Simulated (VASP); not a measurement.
## Dynamics of AlNi3 at finite temperature

How do the atoms of AlNi3 move at these temperatures? The start is a computed cell from the Materials Project.

Method: PBE, spin-polarised from a ferromagnetic start; plane waves and PAW (Ni, Al), in VASP 6.6.1.

Report form: the programs' logs are mostly left out.

## Step 1: Set-up

The structure is cubic, space group Pm-3m (No. 221). Conventional cell: a = 3.523 Å, b = 3.523 Å, c = 3.523 Å, α = 90.00°, β = 90.00°, γ = 90.00°. Ni has 8 Ni at 2.49 Å and 4 Al at 2.49 Å nearest. Nearest to Al lie 12 Ni at 2.49 Å. Farther neighbours are not listed.

Structure file:

```xyz
4
Lattice="3.5231 0.0000 0.0000 0.0000 3.5231 0.0000 0.0000 0.0000 3.5231" Properties=species:S:1:pos:R:3 pbc="T T T"
Ni    1.7615    1.7615    0.0000
Ni    1.7615    0.0000    1.7615
Ni    0.0000    1.7615    1.7615
Al    0.0000    0.0000    0.0000
```

## Step 2: Relax the host

The later steps need the crystal at this functional's own lattice; a raised cutoff keeps the stress reliable while the cell changes.

File INCAR:

```
SYSTEM = AlNi3
PREC = Accurate
ENCUT = 360
EDIFF = 1E-06
NELM = 120
ISMEAR = 1
SIGMA = 0.15
LREAL = .FALSE.
ALGO = Normal
GGA = PE
NBANDS = 26
ISPIN = 2
MAGMOM = 1 1 1 0
LASPH = .TRUE.
LMAXMIX = 4
LORBIT = 11
LWAVE = .FALSE.
LCHARG = .FALSE.
KPAR = 4
IBRION = 2
NSW = 40
ISIF = 3
EDIFFG = -0.02
POTIM = 0.4
```

File POSCAR:

```
AlNi3
1.0
    3.5230547267      0.0000000000      0.0000000000
    0.0000000000      3.5230547267      0.0000000000
    0.0000000000      0.0000000000      3.5230547267
Ni Al
3 1
Direct
    0.5000000000      0.5000000000      0.0000000000
    0.5000000000      0.0000000000      0.5000000000
    0.0000000000      0.5000000000      0.5000000000
    0.0000000000      0.0000000000      0.0000000000
```

File KPOINTS:

```
Automatic mesh
0
Gamma
7 7 7
0 0 0
```

Potentials, in the order of the species: Ni and Al (PBE family, release 64).

On the command line:

```sh
$ mpirun -np 4 vasp_std
```

Elapsed: 38 s, on 4 MPI ranks of AMD EPYC 7R43, shared host; peak memory 0.51 GiB.

The magnetic state follows from one typed start and may not be the lowest. The k-mesh is coarse for a metal. The run keeps the 48 symmetry operations of its start, so it cannot find a distortion of lower symmetry.

Relaxation path:

```tsv
step	energy less that of the first step (eV)	largest force (eV/Å)	pressure (GPa)	volume (Å³)
1	0.0000	0.0000	6.86	43.73
2	-0.0228	0.0000	-3.24	46.14
3	-0.0318	0.0000	0.07	45.27
```

```tsv
conventional cell, symmetrised	before	after	change
a (Å)	3.523	3.564	+1.2 %
b (Å)	3.523	3.564	+1.2 %
c (Å)	3.523	3.564	+1.2 %
volume (Å³/atom)	10.93	11.32	+3.5 %
```

The relaxed structure:

```
Ni Al
1.0
     3.56402    0.00000    0.00000
     0.00000    3.56402    0.00000
     0.00000    0.00000    3.56402
Ni Al
3 1
Direct
  0.50000 0.50000 0.00000
  0.50000 0.00000 0.50000
  0.00000 0.50000 0.50000
  0.00000 0.00000 0.00000
```

This step gave:

* electronic cycles: 37
* electrons: 33
* free energy (TOTEN): -21.91 eV
* energy at zero smearing: -21.91 eV
* Fermi energy: 9.462 eV
* moment of the cell, from the last line of the log: 0.7972 μB
* labelled metallic, from the levels on this mesh: yes

Spin moment in the PAW sphere by atom:

```tsv
atom	spin moment in the PAW sphere (μB)
Ni1	0.283
Ni2	0.283
Ni3	0.283
Al4	-0.008
```

The run ended after 3 ionic steps, 0.032 eV below its first step, once forces and stress met EDIFFG = -0.02.

## Step 3: Molecular dynamics

System of this step: AlNi3. It takes space group Pm-3m (No. 221, cubic). Conventional cell: a = 3.564 Å, b = 3.564 Å, c = 3.564 Å, α = 90.00°, β = 90.00°, γ = 90.00°. Nearest to Ni lie 4 Al at 2.52 Å and 8 Ni at 2.52 Å. Nearest to Al lie 12 Ni at 2.52 Å. Farther neighbours are not listed.

Few k-points, a looser threshold and, at fixed cell, a modest cutoff make many steps affordable, at some cost in the accuracy of forces and more in that of pressure. The electronic smearing is set to the highest ionic temperature of the stage, and to no less than 300 K.

File INCAR:

```
SYSTEM = AlNi3
PREC = Normal
ENCUT = 230
EDIFF = 1E-04
NELM = 120
ISMEAR = -1
SIGMA = 0.1379
LREAL = Auto
ALGO = Fast
GGA = PE
NBANDS = 156
ISPIN = 2
MAGMOM = 1 1 1 1 1 1 1 1 1 1 1 1 1 1 1 1 1 1 1 1 1 1 1 1 0 0 0 0 0 0 0 0
LASPH = .TRUE.
LMAXMIX = 4
LWAVE = .FALSE.
LCHARG = .FALSE.
KPAR = 4
IBRION = 0
NSW = 210
POTIM = 2
TEBEG = 1600
TEEND = 1600
ISYM = 0
ISIF = 2
NELMIN = 4
MAXMIX = 40
NBLOCK = 1
RANDOM_SEED = 954495 0 0
NWRITE = 1
MDALGO = 2
SMASS = 1
```

File POSCAR:

```
AlNi3
1.0
    7.1280497996      0.0000000000      0.0000000000
    0.0000000000      7.1280497996      0.0000000000
    0.0000000000      0.0000000000      7.1280497996
Ni Al
24 8
Direct
    0.2500000000      0.2500000000      0.0000000000
    0.2500000000      0.2500000000      0.5000000000
    0.2500000000      0.7500000000      0.0000000000
    0.2500000000      0.7500000000      0.5000000000
    0.7500000000      0.2500000000      0.0000000000
    0.7500000000      0.2500000000      0.5000000000
    0.7500000000      0.7500000000      0.0000000000
    0.7500000000      0.7500000000      0.5000000000
    0.2500000000      0.0000000000      0.2500000000
    0.2500000000      0.0000000000      0.7500000000
    0.2500000000      0.5000000000      0.2500000000
    0.2500000000      0.5000000000      0.7500000000
    0.7500000000      0.0000000000      0.2500000000
    0.7500000000      0.0000000000      0.7500000000
    0.7500000000      0.5000000000      0.2500000000
    0.7500000000      0.5000000000      0.7500000000
    0.0000000000      0.2500000000      0.2500000000
    0.0000000000      0.2500000000      0.7500000000
    0.0000000000      0.7500000000      0.2500000000
    0.0000000000      0.7500000000      0.7500000000
    0.5000000000      0.2500000000      0.2500000000
    0.5000000000      0.2500000000      0.7500000000
    0.5000000000      0.7500000000      0.2500000000
    0.5000000000      0.7500000000      0.7500000000
    0.0000000000      0.0000000000      0.0000000000
    0.0000000000      0.0000000000      0.5000000000
    0.0000000000      0.5000000000      0.0000000000
    0.0000000000      0.5000000000      0.5000000000
    0.5000000000      0.0000000000      0.0000000000
    0.5000000000      0.0000000000      0.5000000000
    0.5000000000      0.5000000000      0.0000000000
    0.5000000000      0.5000000000      0.5000000000
```

File KPOINTS:

```
Automatic mesh
0
Monkhorst-Pack
2 2 2
0 0 0
```

On the command line:

```sh
$ mpirun -np 4 vasp_std
```

Elapsed: 1.7 h, on 4 MPI ranks; peak memory 1.6 GiB.

The trajectory, sampled:

```tsv
time (fs)	T (K)	potential (meV/atom)	conserved (meV/atom)
2.0	1600	0.0	0.00
30.0	657	150.9	0.27
58.0	2450	235.2	0.07
86.0	2544	449.5	-0.42
114.0	1197	418.5	0.45
142.0	1357	312.3	0.61
170.0	1871	220.4	0.68
198.0	1716	148.5	0.91
224.0	1243	96.8	1.14
252.0	1188	120.3	1.21
280.0	2007	200.5	1.07
308.0	1864	295.7	1.18
336.0	1430	315.9	1.47
364.0	1779	253.0	1.54
392.0	1585	218.1	1.84
420.0	1646	123.4	1.98
```

Mean square displacement at the end: Ni 0.043 Å², Al 0.067 Å².

Positions (Å) and forces (eV/Å) at 420.0 fs:

```xyz
32
Lattice="7.128 0.000 0.000 0.000 7.128 0.000 0.000 0.000 7.128" Properties=species:S:1:pos:R:3:forces:R:3 pbc="T T T"
Ni    1.941    1.498    0.022   -0.200    1.456   -0.073
Ni    1.678    1.783    3.572    1.213    1.006    0.177
Ni    1.946    5.603    0.006   -0.488   -0.885    0.479
Ni    1.639    5.466    3.816   -0.463   -1.056   -1.511
Ni    5.230    1.832    7.019    0.716    0.260    0.279
Ni    5.217    1.573    3.620    0.070    0.650   -0.702
Ni    5.283    5.153    7.080    0.638   -0.152    0.297
Ni    5.356    5.397    3.572    0.886   -0.238   -0.255
Ni    1.897    0.114    1.889   -0.669   -1.194   -0.376
Ni    1.680    0.142    5.339    0.786   -0.664   -0.588
Ni    1.675    3.445    1.735    1.132    0.776    1.018
Ni    1.708    3.536    5.533    0.579    0.188   -0.720
Ni    5.478    7.102    1.527   -1.278    0.201    1.214
Ni    5.449    6.936    5.323    0.429    1.188   -0.505
Ni    5.312    3.508    1.941    0.707   -0.064   -0.804
Ni    5.315    3.550    5.164    0.221    0.568    0.863
Ni    7.082    1.795    1.605   -0.100    0.042    0.446
Ni    0.003    1.811    5.431   -0.564    0.206    0.122
Ni    7.107    5.402    1.949    0.612   -0.313   -0.636
Ni    0.039    5.330    5.531   -0.174   -0.223   -0.641
Ni    3.568    1.761    1.732    0.523   -0.406    0.712
Ni    3.612    2.072    5.274   -1.303   -1.678   -0.100
Ni    3.716    5.380    1.803   -1.002    0.060   -0.991
Ni    3.540    5.322    5.187    0.043   -1.283    1.375
Al    7.127    0.038    7.082    0.166   -0.476    0.302
Al    7.118    0.265    3.456   -0.287   -1.443    0.343
Al    0.173    3.714    0.168   -1.572   -0.268   -1.104
Al    7.072    3.520    3.705    0.723    0.072   -1.043
Al    3.811    6.986    6.794   -1.272    1.259    1.537
Al    3.502    6.845    3.559    0.490    2.615    0.079
Al    3.510    3.541    0.087   -0.174    0.384   -0.121
Al    3.470    3.661    3.372   -0.385   -0.559    0.927
```

This step gave:

- electronic cycles: 858
- electrons: 264
- mean temperature over the second half: 1591 K
- mean potential energy over the second half: -5.198 eV/atom
- drift of conserved energy: 4.184 meV/atom/ps

Second half of the stage. Pair distribution g(r) against r; read off at these points:

```tsv
r (Å)	Ni-Ni	Ni-Al	Al-Al
0.04	0	0	0
0.21	0	0	0
0.47	0	0	0
0.64	0	0	0
0.90	0	0	0
1.07	0	0	0
1.24	0	0	0
1.50	0	0	0
1.67	0	0	0
1.84	0	0	0
2.10	0.189	0.295	0
2.27	1.43	2.45	0
2.53	3.45	4.48	0
2.70	1.60	2.96	0
2.87	0.562	0.752	0.437
3.13	0.3	0.123	0.368
3.30	0.521	0.064	1.85
3.47	0.844	0.025	2.67
3.56	0.973	0.032	2.78
3.73	0.684	0.054	2.01
3.90	0.537	0.424	0.809
4.16	1.12	1.73	0.174
4.33	1.96	2.78	0.064
4.50	1.44	2.06	0.148
4.76	0.817	0.422	1.19
4.93	1.07	0.192	2.81
5.01	1.13	0.169	3.37
5.10	1.09	0.171	2.97
5.36	0.808	0.771	1.11
5.53	1.07	1.46	0.324
5.61	1.12	1.54	0.219
5.79	0.945	1.32	0.43
5.96	0.657	0.579	0.897
```

Beyond half the shortest lattice vector, 3.6 Å, g(r) counts periodic images.

From every step, with the plain mean of all displacements taken off; figures from the saved frames alone differ a little. Table of mean square displacement by time:

```tsv
time (fs)	Ni (Å²)	Al (Å²)
10	0.00700	0.0103
20	0.0239	0.0299
30	0.0449	0.0420
40	0.066	0.0438
50	0.089	0.0567
60	0.121	0.109
70	0.165	0.186
80	0.213	0.211
90	0.256	0.196
100	0.286	0.192
110	0.296	0.188
120	0.287	0.173
130	0.265	0.159
140	0.237	0.146
150	0.202	0.126
160	0.163	0.106
170	0.124	0.102
180	0.0896	0.109
190	0.0619	0.102
200	0.0425	0.0756
210	0.0327	0.0506
220	0.0312	0.0397
230	0.0337	0.0393
240	0.0372	0.0419
250	0.0415	0.0442
260	0.0483	0.0472
270	0.0614	0.0523
280	0.0829	0.061
290	0.108	0.0723
300	0.129	0.0836
310	0.144	0.0992
320	0.153	0.122
330	0.158	0.146
340	0.157	0.152
350	0.149	0.134
360	0.136	0.111
370	0.120	0.102
380	0.102	0.102
390	0.0828	0.096
400	0.0647	0.0837
410	0.0502	0.0712
```

## Step 4: Results

```yaml
stage_1_nose_1600_to_1600_k: mean temperature over the second half 1591 K
```

Over the second half of the last stage the temperature averages 1591 K, against a target of 1600 K at its end. The stage lasts 418 fs, and over its second half the mean square displacements average 0.092 Å² for Ni and 0.084 Å² for Al. In the last stage all atoms vibrate about fixed places. The run is short and the cell small, so averages carry sampling noise and a crystal can overheat past its melting point. The potential energy still drifts in the second half, so the averages are not those of equilibrium. Pair distances beyond half the cell's width count periodic images.

[Lines on the potential files, build, host, timing and source positions are cut from VASP's logs without a mark.]

[Logs are printed without paths, hosts, clocks, repeated set-up lines and the standing remarks that a program may print on its own settings, such as how far it seeks lower states.]

[Hosts, paths, dates, database ids (printed as entryN), source tags and the programs' standing remarks are cut or masked in the printed files.]

[Runs that stopped without an error message from VASP are left out.]
